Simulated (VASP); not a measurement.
# EuNiGe3 (I4mm) in VASP: single point with PBEsol+U

Aim: the single point of EuNiGe3 with PBEsol+U.

All numbers are computed with VASP 6.6.1; they aren't measurements. Logs are shortened: lines on timing, memory, paths and dates and some standing lists are left out, and cuts for length are marked.

**1. The cell of the first run**

The structure is tetragonal, space group I4mm (No. 107). The conventional cell has a = 4.332 Å, b = 4.332 Å, c = 9.813 Å, α = 90.00°, β = 90.00°, γ = 90.00°. Within 4.4 Å of Eu (site symmetry 4mm) lie 13 Ge at 3.17 to 4.11 Å and 5 Ni at 3.38 to 3.42 Å and 4 Eu at 4.33 Å. Within 3.1 Å of Ni (site symmetry 4mm) lie 5 Ge at 2.33 to 2.37 Å. Within 3.1 Å of Ge (site symmetry 2mm) lie 2 Ni at 2.37 Å and 6 Ge at 2.70 to 3.06 Å. Within 3.2 Å of Ge (site symmetry 4mm) lie 1 Ni at 2.33 Å and 4 Ge at 2.70 Å and 4 Eu at 3.17 Å.

**2. Single point, PBEsol+U, collinear spin, ferromagnetic start**

The input, INCAR:

```
ALGO = Normal
EDIFF = 1E-6
ENCUT = 520
GGA = PS
ISIF = 2
ISMEAR = -1
ISPIN = 2
KPAR = 4
LASPH = True
LCHARG = False
LDAU = True
LDAUJ = 0 0 0
LDAUL = 3 -1 -1
LDAUPRINT = 1
LDAUTYPE = 2
LDAUU = 6 0 0
LMAXMIX = 6
LORBIT = 11
LREAL = False
LWAVE = False
MAGMOM = 6.9 0 0 0 0
NBANDS = 46
NELM = 150
PREC = Accurate
SIGMA = 0.15
```

The input, KPOINTS:

```
k-points
0
Gamma
  12 12 12
```

The input, POSCAR:

```
EuNiGe3
1.0
   -2.1657615800      2.1657615800      4.9064798700
    2.1657615800     -2.1657615800      4.9064798700
    2.1657615800      2.1657615800     -4.9064798700
Eu Ni Ge
1 1 3
Direct
    0.0016329900      0.0016329900      0.0000000000
    0.3459376800      0.3459376800      0.0000000000
    0.2473729100      0.7473729100      0.5000000000
    0.7473729100      0.2473729100      0.5000000000
    0.5831845100      0.5831845100      0.0000000000
```

Potentials or basis: VASP PAW PBE potentials, release 64 (Eu, Ni, Ge_d).

Command:

```
$ cat potpaw_PBE.64/Eu/POTCAR potpaw_PBE.64/Ni/POTCAR potpaw_PBE.64/Ge_d/POTCAR > POTCAR
$ mpirun -np 4 vasp_std > vasp.out
```

OUTCAR:

```text
EDIFF = 1E-6
   ENCUT = 520
   GGA = PS
   ISIF = 2
   ISMEAR = -1
   ISPIN = 2
   LASPH = True
   LORBIT = 11
   LREAL = False
   NELM = 150
   PREC = Accurate

 ion  position               nearest neighbor table
   1  0.002  0.002  0.000-   5 3.17   5 3.17   5 3.17   5 3.17
   2  0.346  0.346  0.000-   5 2.33   4 2.37   3 2.37   3 2.37   4 2.37
   3  0.247  0.747  0.500-   2 2.37   2 2.37   5 2.70   5 2.70
   4  0.747  0.247  0.500-   2 2.37   2 2.37   5 2.70   5 2.70
   5  0.583  0.583  0.000-   2 2.33   3 2.70   4 2.70   4 2.70   3 2.70   1 3.17   1 3.17   1 3.17
                             1 3.17

  LATTYP: Found a body centered tetragonal cell.
 ALAT       =     4.3315231600
 C/A-ratio  =     2.2654755331

  Lattice vectors:

 A1 = (  -2.1657615800,   2.1657615800,   4.9064798700)
 A2 = (   2.1657615800,  -2.1657615800,   4.9064798700)
 A3 = (   2.1657615800,   2.1657615800,  -4.9064798700)

Analysis of symmetry for initial positions (statically):
=====================================================================
 Subroutine PRICEL returns:
 Original cell was already a primitive cell.

 Routine SETGRP: Setting up the symmetry group for a
 body centered tetragonal supercell.

 Subroutine GETGRP returns: Found  8 space group operations
 (whereof  8 operations were pure point group operations)
 out of a pool of 16 trial point group operations.

The static configuration has the point symmetry C_4v.

Analysis of symmetry for dynamics (positions and initial velocities):
=====================================================================
 Subroutine PRICEL returns:
 Original cell was already a primitive cell.

 Routine SETGRP: Setting up the symmetry group for a
 body centered tetragonal supercell.

 Subroutine GETGRP returns: Found  8 space group operations
 (whereof  8 operations were pure point group operations)
 out of a pool of 16 trial point group operations.

The dynamic configuration has the point symmetry C_4v.

Analysis of structural, dynamic, and magnetic symmetry:
[... 196 lines left out ...]
  o =  0.9700  v =  0.0000 -0.0000  0.0000  1.0000  0.0000 -0.0000 -0.0000  0.0000  0.0000  0.0000  0.0000  0.0000  0.0000  0.0000      0.0000  0.0000  0.0000  0.0000  0.0000  0.0000  0.0000  0.0000  0.0000  0.0000  0.0000  0.0000  0.0000  0.0000
  o =  0.9722  v =  0.6815  0.0000  0.7318 -0.0000  0.0006 -0.0000 -0.0005  0.0000  0.0000  0.0000  0.0000  0.0000  0.0000  0.0000      0.0000  0.0000  0.0000  0.0000  0.0000  0.0000  0.0000  0.0000  0.0000  0.0000  0.0000  0.0000  0.0000  0.0000
  o =  0.9722  v =  0.0005  0.0000  0.0006  0.0000 -0.7318  0.0000  0.6815  0.0000  0.0000  0.0000  0.0000  0.0000  0.0000  0.0000      0.0000  0.0000  0.0000  0.0000  0.0000  0.0000  0.0000  0.0000  0.0000  0.0000  0.0000  0.0000  0.0000  0.0000

 number of electron      68.9999999 magnetization       6.9443177

 Free energy of the ion-electron system (eV)
  ---------------------------------------------------
  ext. energy  EPLUGINS =         0.00000000
  ---------------------------------------------------
  free energy    TOTEN  =       -34.79091805 eV

  energy without entropy =      -34.65904237  energy(sigma->0) =      -34.72498021

 E-fermi :   6.1922     XC(G=0): -11.5749

 val. band max:        6.1809242409   @ k =  -0.1667   0.3333   0.0833
 cond. band min:       6.1965320569   @ k =  -0.2500   0.5000   0.1667
 fundamental gap:      0.0156078160
 Fermi energy:         6.1922408308

 spin component 1

 k-point     1 :       0.0000    0.0000    0.0000
  band No.  band energies     occupation
      1     -33.8712      1.00000
      2     -18.2942      1.00000
      3     -18.2880      1.00000
      4     -18.2726      1.00000
      5     -18.2726      1.00000
      6     -18.2384      1.00000
[... 2345 lines left out ...]
     45      15.2521      0.00000
     46      15.3204      0.00000

 [... further k-points ...]

------------------------ aborting loop because EDIFF is reached ----------------------------------------

  FORCE on cell =-STRESS in cart. coord.  units (eV):
  Direction    XX          YY          ZZ          XY          YZ          ZX
  --------------------------------------------------------------------------------------
  -------------------------------------------------------------------------------------
  Total       -0.5218110     -0.5218110     -0.4464857      0.0000000      0.0000000     -0.0000000
  in kB       -9.0818115     -9.0818115     -7.7708191      0.0000000      0.0000000     -0.0000000
  external PRESSURE =      -8.6448140 kB  Pullay stress =       0.0000000 kB

 VOLUME and BASIS-vectors are now :
 -----------------------------------------------------------------------------
  energy-cutoff  :      520.00
  volume of cell :       92.06
      direct lattice vectors                 reciprocal lattice vectors
    -2.165761580  2.165761580  4.906479870     0.000000000  0.230865671  0.101906053
     2.165761580 -2.165761580  4.906479870     0.230865671  0.000000000  0.101906053
     2.165761580  2.165761580 -4.906479870     0.230865671  0.230865671  0.000000000

 POSITION                                       TOTAL-FORCE (eV/Angst)
 -----------------------------------------------------------------------------------
      0.00000      0.00000      0.01602        -0.000000     -0.000000     -0.067777
      0.00000      0.00000      3.39467        -0.000000     -0.000000      0.028727
      2.16576      0.00000      2.42746        -0.000000      0.000000      0.052778
      0.00000      2.16576      2.42746         0.000000     -0.000000      0.052778
      0.00000      0.00000      5.72277         0.000000      0.000000     -0.066506
 -----------------------------------------------------------------------------------
    total drift:                               -0.000002     -0.000002      0.000015

  FREE ENERGIE OF THE ION-ELECTRON SYSTEM (eV)
  ---------------------------------------------------
  free  energy   TOTEN  =       -34.7909180481 eV

  energy  without entropy=      -34.6590423707  energy(sigma->0) =      -34.72498021

 total charge

# of ion       s       p       d       f       tot
--------------------------------------------------
    1        2.025   5.731   0.351   6.769  14.878
    2        0.480   0.547   8.427   0.000   9.455
    3        1.174   1.132  10.044   0.000  12.350
    4        1.174   1.132  10.044   0.000  12.350
    5        1.166   1.176  10.035   0.000  12.377
--------------------------------------------------
tot          6.020   9.719  38.901   6.769  61.409

 magnetization (x)

# of ion       s       p       d       f       tot
--------------------------------------------------
    1       -0.012  -0.102   0.063   6.749   6.699
    2       -0.005  -0.006  -0.023   0.000  -0.035
    3       -0.005  -0.012   0.001   0.000  -0.016
    4       -0.005  -0.012   0.001   0.000  -0.016
    5       -0.005  -0.010   0.002   0.000  -0.013
--------------------------------------------------
tot         -0.032  -0.142   0.043   6.749   6.619
```

stdout:

```text
POSCAR found type information on POSCAR EuNiGe
 POSCAR found :  3 types and       5 ions
 scaLAPACK will be used
 -----------------------------------------------------------------------------
|                                                                             |
|                                                                             |
|     You enforced a specific xc type in the INCAR file but a different       |
|     I HOPE YOU KNOW WHAT YOU ARE DOING!                                     |
|                                                                             |
 -----------------------------------------------------------------------------

 LDA part: xc-table for (Slater+PW92), standard interpolation
 POSCAR, INCAR and KPOINTS ok, starting setup
 FFT: planning ... GRIDC
 FFT: planning ... GRID_SOFT
 FFT: planning ... GRID
 WAVECAR not read
 entering main loop
```

It took 18 min on 4 MPI ranks of Intel Xeon Platinum 8488C (Sapphire Rapids), shared host; peak memory 1.2 GiB.

Results:

| Item | Value |
| --- | --- |
| Free energy | -34.7909 eV |
| Pressure | -0.9 GPa |
| Largest force | 0.068 eV/Å |
| Net moment | 6.94 μB per cell |
| Site moments | Eu +6.70; Ni -0.04; Ge -0.02, -0.01 (each value once) μB |
| Valence electrons inside the program's atomic spheres | Eu 14.88; Ni 9.46; Ge 12.35, 12.38 (each value once) |

Forces in eV/Å, atoms in the order of the input:
```
Eu   0.000  0.000 -0.068
Ni   0.000  0.000  0.029
Ge   0.000  0.000  0.053
Ge   0.000  0.000  0.053
Ge   0.000  0.000 -0.067
```

Eigenvalues of the final occupation matrices:
| site | spin | trace | eigenvalues |
| --- | --- | --- | --- |
| site 1 f | 1 | 6.77 | 0.96 0.96 0.96 0.97 0.97 0.97 0.97 |
| site 1 f | 2 | 0.01 | 0.00 0.00 0.00 0.00 0.00 0.00 0.00 |

Caveat: the PAW data sets were made with another functional, which shifts forces and pressure a little; spin-orbit coupling is left out, which moves the levels of the heavy elements.
